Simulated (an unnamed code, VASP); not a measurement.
# HfS2: VASP beside the unnamed code

Wanted: the spread between two codes on one cell, functional and k mesh. The cell comes out of the VASP series on this material, whose earlier steps may have relaxed, scaled or displaced it; both programs get it as it stands.

Program: the unnamed code. Level of theory: plane waves, with VASP 6.6.1 beside it; zone-centre phonons at PBE. Results are calculated unless marked as measured.

### 1. Starting point

Symmetry: P-3m1, No. 164, trigonal system. Conventional cell: a = 3.640 Å, b = 3.640 Å, c = 6.056 Å, α = 90.00°, β = 90.00°, γ = 120.00°. Nearest to Hf lie 6 S at 2.55 Å. Nearest to S lie 3 Hf at 2.55 Å. Farther neighbours and most contacts between anions are not listed.

Coordinates:

```cif
data_structure
_symmetry_space_group_name_H-M 'P-3m1'
_symmetry_Int_Tables_number 164
_cell_length_a 3.6397
_cell_length_b 3.6397
_cell_length_c 6.0556
_cell_angle_alpha 90.000
_cell_angle_beta 90.000
_cell_angle_gamma 120.000
_cell_volume 69.47
loop_
_atom_site_label
_atom_site_type_symbol
_atom_site_symmetry_multiplicity
_atom_site_Wyckoff_symbol
_atom_site_fract_x
_atom_site_fract_y
_atom_site_fract_z
_atom_site_occupancy
Hf1 Hf 1 a 0.00000 0.00000 0.00000 1
S1 S 2 d 0.66667 0.33333 0.76183 1
```

### 2. The unnamed code: zone-centre phonons, PBE

The unnamed code runs on its default PAW (the set named soft_2) files.

Second derivatives magnify differences that forces hide, and they need a tight electronic threshold.

File input.yaml:

```yaml
crystal:
  lattice:
    - [3.639664, 0.0, 0.0]
    - [-1.819832, 3.152042, 0.0]
    - [0.0, 0.0, 6.055562]
  atoms:
    - { symbol: Hf, position: [0.0, 0.0, 0.0] }
    - { symbol: S, position: [0.666667, 0.333333, 0.7618284402] }
    - { symbol: S, position: [0.333333, 0.666667, 0.2381715598] }
hamiltonian:
  xc: pbe
  pseudopotentials: { kind: paw }
kpoints:
  mp_grid: { grid: [12, 12, 8] }
scf:
  occupations: { method: fixed }
phonons:
  method: dfpt
  qpoints: [[0, 0, 0]]
  dielectric: true
  rigid_motions: translations
```

Run with:

```bash
$ dft run input.yaml --threads 4 --pin off --max-ram 9216MiB --backend cpu --events-out ev --progress --plain --runs-dir out
```

Numbers of over 12 decimals in the logs are rounded to 6 here.

The program printed:

```text
Warning: the atoms were moved onto the symmetric positions of the space group found under crystal.symmetry.tolerance 1.0e-5 (fractional; no operation is sought that the atoms, as they stand in a round, miss by more than twice it, and no atom is moved by as much as it), and the run uses the moved positions. Before a round's move an operation carried an atom to 3.64e-6 Å from where it should land, the largest such dist [...]
Engine: dft, aarch64-unknown-linux-gnu
Pseudopotentials: kind: paw
Pseudopotential: Hf, paw, valence charge 26, recommended cutoff 420 eV (normal), Hf.paw
Pseudopotential: S, paw, valence charge 6, recommended cutoff 420 eV (normal), S.paw
Functional definition: PBE
  parameter kappa = 0.804
  parameter beta = 0.066725
  exchange = pbe_x(kappa = kappa, mu = beta*pi^2/3)
  correlation = pbe_c(beta = beta)
Crystal: 3 atoms, lattice volume = 69.472 Å³
Basis set: ecut = 420 eV, 1317 PW (Γ), exchange–correlation on 50×50×90 points (8 copies of the dense FFT grid, shifted against one another)
Bands: 23, of which v1, the nominal top of the filled ones, is band 19 counted from 1 (18 counted from 0)
Symmetry: 12 space group operations
k-points: 320 of 1152 (irreducible under 2 space group operations, time reversal used)
Non-local potential: Hf, projectors of the file, l = 0: 3, l = 1: 2, l = 2: 2, l = 3: 3
Non-local potential: S, projectors of the file, l = 0: 2, l = 1: 2, l = 2: 2
PAW form: soft (Blöchl's): semilocal exchange-correlation on the pseudo side does not see the compensation charge
PAW one-centre angular grid: Hf, 590 points (default); XC on 64 Gauss nodes
PAW one-centre angular grid: S, 110 points (default); XC on 64 Gauss nodes
Initial density: superposition of atomic densities (neutral atoms: chi_scale 0, normalization atom), corrected by the library's trained network
Initial wavefunctions: pseudopotential atomic-orbital guess
Functional: x = pbe(κ = 0.804, μ = 0.219515), c = pbe(β = 0.066725)
SCF iter   1: F=—  HF=-17530.192381 eV  |F-HF|=—  |Δ(HF+E_count)|=         —  Δρ=1.37e-3  dr2=6.84e-4  ethr=1.77e-3  ⟨swp⟩=5.0  Hψ=27913  notcnv=0  defer=611
preconditioner: auto → Resta (q_TF=auto, 2.467 Å⁻¹)  ε∞=5.3  [insulator: Δε(μ)=1.156 eV  Ē_g=11.716 eV  n_scr=22 (ndim 8)  ℏωp=24.4 eV  f_vac=0.103  ε∞_Penn≈5.3]
SCF iter   2: F=—  HF=-17530.191903 eV  |F-HF|=—  |Δ(HF+E_count)|=   4.78e-4  Δρ=8.03e-4  dr2=2.46e-4  ethr=1.80e-6  ⟨swp⟩=2.8  Hψ=16842  notcnv=0  defer=635
SCF iter   3: F=—  HF=-17530.192250 eV  |F-HF|=—  |Δ(HF+E_count)|=   3.47e-4  Δρ=1.44e-4  dr2=2.70e-5  ethr=6.48e-7  ⟨swp⟩=2.0  Hψ=12648  notcnv=0  defer=634
SCF iter   4: F=—  HF=-17530.192234 eV  |F-HF|=—  |Δ(HF+E_count)|=   1.58e-5  Δρ=9.54e-5  dr2=1.56e-5  ethr=7.11e-8  ⟨swp⟩=2.2  Hψ=12262  notcnv=0  defer=1
SCF iter   5: F=—  HF=-17530.192240 eV  |F-HF|=—  |Δ(HF+E_count)|=   5.42e-6  Δρ=8.67e-5  dr2=1.08e-5  ethr=4.11e-8  ⟨swp⟩=2.0  Hψ=11809  notcnv=0
SCF iter   6: F=—  HF=-17530.192241 eV  |F-HF|=—  |Δ(HF+E_count)|=   1.26e-6  Δρ=2.51e-5  dr2=7.32e-7  ethr=2.85e-8  ⟨swp⟩=2.0  Hψ=9272  notcnv=0
SCF iter   7: F=—  HF=-17530.192240 eV  |F-HF|=—  |Δ(HF+E_count)|=   8.61e-7  Δρ=8.74e-6  dr2=1.09e-7  ethr=1.93e-9  ⟨swp⟩=2.0  Hψ=11677  notcnv=0
SCF iter   8: F=—  HF=-17530.192240 eV  |F-HF|=—  |Δ(HF+E_count)|=   4.15e-8  Δρ=1.81e-6  dr2=3.70e-9  ethr=2.87e-10  ⟨swp⟩=2.0  Hψ=9340  notcnv=0
SCF iter   9: F=—  HF=-17530.192240 eV  |F-HF|=—  |Δ(HF+E_count)|=   4.26e-9  Δρ=4.24e-7  dr2=1.94e-10  ethr=9.72e-12  ⟨swp⟩=2.0  Hψ=12098  notcnv=0
SCF iter  10: F=-17530.192240 eV  HF=-17530.192240 eV  |F-HF|=7.28e-12  |Δ(HF+E_count)|=  3.42e-10  Δρ=9.77e-8  dr2=7.02e-12  ethr=1.00e-12  ⟨swp⟩=7.3  Hψ=42014  notcnv=0
SCF 1 converged in 10 iterations: F = -17530.192240 eV  dr2 = 7.02e-12
  greatest PAW one-centre occupation: 0.999 electrons in one spin orbital (limit 2), on the Hf atom at site 0 (counted from 0), in its partial waves of l = 0
DFPT response loops at Γ: preconditioner auto → Resta (q_TF=auto, 2.467 Å⁻¹)  ε∞=7.2 (no band partly filled); β = 1.00, the filter's whole step (`scf.mixing.beta` (0.50) is not read by the response loops at its default; to damp them type it under 1.00, their step now; it binds the ground state too); Broyden in place of MSR1
── the response to a field inside a basis, on 12×12×8 k-points: an SCF that follows is theirs, and a resumed run solves both again ──
Bands: 20, of which v1, the nominal top of the filled ones, is band 19 counted from 1 (18 counted from 0)
k-points: 312 of 1152 (irreducible under 4 space group operations)
Initial density: handed on by an earlier stage of this run
Initial wavefunctions: pseudopotential atomic-orbital guess (no wavefunctions were taken with the density)
Eigensolver: Dense (312 Hₖ)
SCF iter   1: F=—  HF=-17530.187784 eV  |F-HF|=—  |Δ(HF+E_count)|=         —  Δρ=1.39e-4  dr2=2.11e-6  ethr=1.00e-1
preconditioner: auto → Resta (q_TF=auto, 2.467 Å⁻¹)  ε∞=6.9  [insulator: Δε(μ)=1.196 eV  Ē_g=10.047 eV  n_scr=22 (ndim 8)  ℏωp=24.4 eV  f_vac=0.104  ε∞_Penn≈6.9]
SCF iter   2: F=—  HF=-17530.187785 eV  |F-HF|=—  |Δ(HF+E_count)|=   6.51e-7  Δρ=8.05e-5  dr2=1.42e-6  ethr=5.56e-9
SCF iter   3: F=—  HF=-17530.187786 eV  |F-HF|=—  |Δ(HF+E_count)|=   6.27e-7  Δρ=4.49e-5  dr2=2.70e-7  ethr=3.73e-9
SCF iter   4: F=-17530.187786 eV  HF=-17530.187786 eV  |F-HF|=6.82e-8  |Δ(HF+E_count)|=   3.90e-7  Δρ=1.90e-5  dr2=6.32e-8  ethr=7.11e-10
SCF 1 converged in 4 iterations: F = -17530.187786 eV  dr2 = 6.32e-8
DFPT response loops at Γ: preconditioner auto → Resta (q_TF=auto, 2.467 Å⁻¹)  ε∞=7.1 (no band partly filled); β = 1.00, the filter's whole step (`scf.mixing.beta` (0.50) is not read by the response loops at its default; to damp them type it under 1.00, their step now; it binds the ground state too); Broyden in place of MSR1
SCF converged after 10 iterations
Free energy (F): -17530.192240 eV
Harris-Foulkes:  -17530.192240 eV  (|F-HF|=7.28e-12)
Internal energy: -17530.192240 eV  (E = F + TS)
E sigma→0 (E₀):  -17530.192240 eV
Fermi energy:    8.417948 eV
--- Per-component energies (eV) ---
  E_band       = -229.878195
  E_kinetic    = 633.958296
  E_local      = -8442.569236  (includes V_loc(G=0)·N_el)
  E_nonlocal   = -1186.908474
  E_hartree    = 3895.450305
  E_xc         = -493.954921
  E_vxc        = -440.588497  (∫ρ·V_xc dr)
  E_paw        = -8127.332748  (= ΣΔE_a)
  E_vpaw       = 1415.329210  (= ΣTr[D̂ρ^β])
  E_aug_tail   = 0.000002  (compensation charges beyond the density's cutoff)
  E_ewald      = -3808.835464
  E_smearing   = -0.000000  (= −TS)
  E_closure    = 0.000000  (closes the sum)
  Σ components = -17530.192240   (vs F -17530.192240, Δ=0.00e0)
--- Band table (eV; the first three rows and the last of 320) ---
  k-point 0: bands = [... 15 lower, 5.7186, 8.3763, 8.4022, 8.4022, 10.4566, 10.4566, 11.0895, 13.8987]
  k-point 1: bands = [... 15 lower, 5.7225, 8.1479, 8.3883, 8.3883, 10.4521, 10.4521, 11.1568, 13.9794]
  k-point 2: bands = [... 15 lower, 5.7322, 7.6212, 8.3551, 8.3551, 10.4414, 10.4414, 11.2661, 14.0895]
  k-point 319: bands = [... 15 lower, 5.7549, 6.2111, 6.5511, 7.1793, 11.0285, 11.2911, 12.5038, 13.8523]
--- Phonons (Γ-DFPT): 4 representative perturbations + reference, on 320 of 1152 k-points (Σ response iterations 15) ---
  k mesh reduced under 2 symmetry operations, with k and −k counted as one. Each operation leaves every solved perturbation unchanged. A smaller set is not considered because the run solves the response to a homogeneous field
  ASR residual: 2.621e-5 → 0.000e0 eV/Å²; symmetrization residual: 4.968e-6 eV/Å²
  ASR residual per site (eV/Å²): 1.72e-5 2.62e-5 2.62e-5
  Γ frequencies (cm⁻¹): 0.00 0.00 0.00 147.85 147.85 254.64 254.64 299.89 320.43
  ε∞ (high-frequency dielectric tensor):
        9.809907    -0.000000     0.000000
       -0.000000     9.809907     0.000000
        0.000000     0.000000     4.643154
  ε⁰ (static dielectric tensor: ions relaxed, cell fixed):
       40.709925    -0.000000     0.000000
       -0.000000    40.709925     0.000000
        0.000000     0.000000     5.148845
  ε⁰ − ε∞ (ionic part):
       30.900018    -0.000000     0.000000
       -0.000000    30.900018     0.000000
        0.000000     0.000000     0.505692
  softest optical mode at Γ: 147.85 cm⁻¹; the repairs (sum rule, projections) moved no ω² at Γ by more than (0.78 cm⁻¹)²
  Born effective charges Z* (e; rows j = field, columns β = displacement):
    site 0:
         6.70708   -0.00000   -0.00000
        -0.00000    6.70708    0.00000
         0.00000    0.00000    1.74042
    site 1:
        -3.35354    0.00000    0.00000
         0.00000   -3.35354   -0.00000
        -0.00000   -0.00000   -0.87021
    site 2:
        -3.35354    0.00000    0.00000
         0.00000   -3.35354   -0.00000
        -0.00000   -0.00000   -0.87021
  Z* charge neutrality: 2.615e-3 e pre-enforcement
  solved inside a basis spanned on kpoints, on 12×12×8 k-points, its susceptibility summed on 16×16×8: ε∞ is read to err by 3.4e-2, Z* by 4.1e-2 e (field_mesh: kpoints solves on kpoints); Z* is corrected for what the basis lacks
  optical modes at Γ without the LO–TO term, one row a degenerate level:
      ω (cm⁻¹)  modes    IR ((D/Å)²/amu)
        147.85      2            44.0011
        254.64      2             0.0000
        299.89      1             1.4814
        320.43      1             0.0000
  optical modes at Γ + LO–TO along q̂ = [1.0000, 0.0000, 0.0000]:
      ω (cm⁻¹)  modes    IR ((D/Å)²/amu)
        147.85      1            22.0005
        254.64      2             0.0000
[...]
optical modes at Γ + LO–TO along q̂ = [0.0000, 1.0000, 0.0000]:
      ω (cm⁻¹)  modes    IR ((D/Å)²/amu)
[...]
254.64      2             0.0000
        299.89      1             1.4814
        301.18      1            22.0005
        320.43      1             0.0000
  optical modes at Γ + LO–TO along q̂ = [0.0000, 0.0000, 1.0000]:
      ω (cm⁻¹)  modes    IR ((D/Å)²/amu)
        147.85      2            44.0011
        254.64      2             0.0000
        315.80      1             1.4814
        320.43      1             0.0000
--- Phonons (arbitrary-q DFPT): 1 explicit q-point ---
  q = [0, 0, 0] (of the zone-centre solve; hermiticity 3.83e-7, symmetrization 1.71e-7): -0.00 -0.00 -0.00 147.85 147.85 254.64 254.64 299.89 320.43
  sum rule: each row above includes the acoustic sum rule's correction from the zone centre's row sums; it moved no ω² by more than (0.47 cm⁻¹)²
```

It took 5.1 min on 4 threads of Arm Neoverse N1, shared host; peak memory 2.2 GiB.

(Continued in part 2 of 3.)

[Lines on the potential files, build, host, timing and source positions are cut from VASP's logs without a mark.]

[Logs are printed without paths, hosts, clocks, repeated set-up lines and the standing remarks that a program may print on its own settings, such as how far it seeks lower states.]

[Hosts, paths, dates, database ids (printed as entryN), source tags and the programs' standing remarks are cut or masked in the printed files.]
